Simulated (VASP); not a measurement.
Set up this calculation in VASP 6.6.1, as the native input.

```
Task                   : single point
Functional             : PBEsol
Potentials or basis    : VASP PAW PBE potentials, release 64 (Sc_sv, Cd)
Cutoff                 : 520 eV
k mesh                 : 12 × 12 × 12
Occupations            : gaussian, width 0.1 eV
Spin                   : no spin polarisation
Dipole correction      : no
Further INCAR settings : ALGO = Normal; EDIFF = 1e-06; NBANDS = 18
```

The structure of ScCd lies in POSCAR:

```
ScCd
1.0
    3.4854596816      0.0000000000      0.0000000000
    0.0000000000      3.4854596816      0.0000000000
    0.0000000000      0.0000000000      3.4854596816
Sc Cd
1 1
Direct
    0.5000000000      0.5000000000      0.5000000000
    0.0000000000      0.0000000000      0.0000000000
```

The cell comes from a database or a generator and needn't be the stable form of this composition.

These files were run (other wordings do the same):

INCAR

```
PREC     = Accurate       # precision mode
ENCUT    = 520            # plane-wave cutoff, eV
EDIFF    = 1E-6           # SCF threshold, eV
ISMEAR   = 0              # smearing method
SIGMA    = 0.1            # smearing width, eV
LREAL    = F              # projectors in reciprocal space
LASPH    = T              # aspherical terms in the spheres
NELM     = 100            # most SCF steps
ALGO     = Normal         # electronic algorithm
ISIF     = 2              # what is computed and relaxed
LWAVE    = F              # write WAVECAR
LCHARG   = F              # write CHGCAR
GGA      = PS             # functional
NBANDS   = 18             # bands
```

KPOINTS

```
Automatic mesh
0
Gamma
  12 12 12
```

Potentials or basis: VASP PAW PBE potentials, release 64 (Sc_sv, Cd).

Command:

```bash
$ cat potpaw_PBE.64/Sc_sv/POTCAR potpaw_PBE.64/Cd/POTCAR > POTCAR
$ mpirun -np 1 vasp_std > vasp.out
```

Results of the run:

```json
{
 "Pressure": "0.1 GPa",
 "Band gap on the k mesh": "none (metal or under the smearing width)"
}
```

Caveat: the PAW data sets were made with another functional, which shifts forces and pressure a little.

Wall time 48 s on 1 thread of Intel(R) Xeon(R) Platinum 8124M CPU @ 3.00GHz (Skylake/Cascade Lake), on a shared host, peak memory 0.2 GiB.
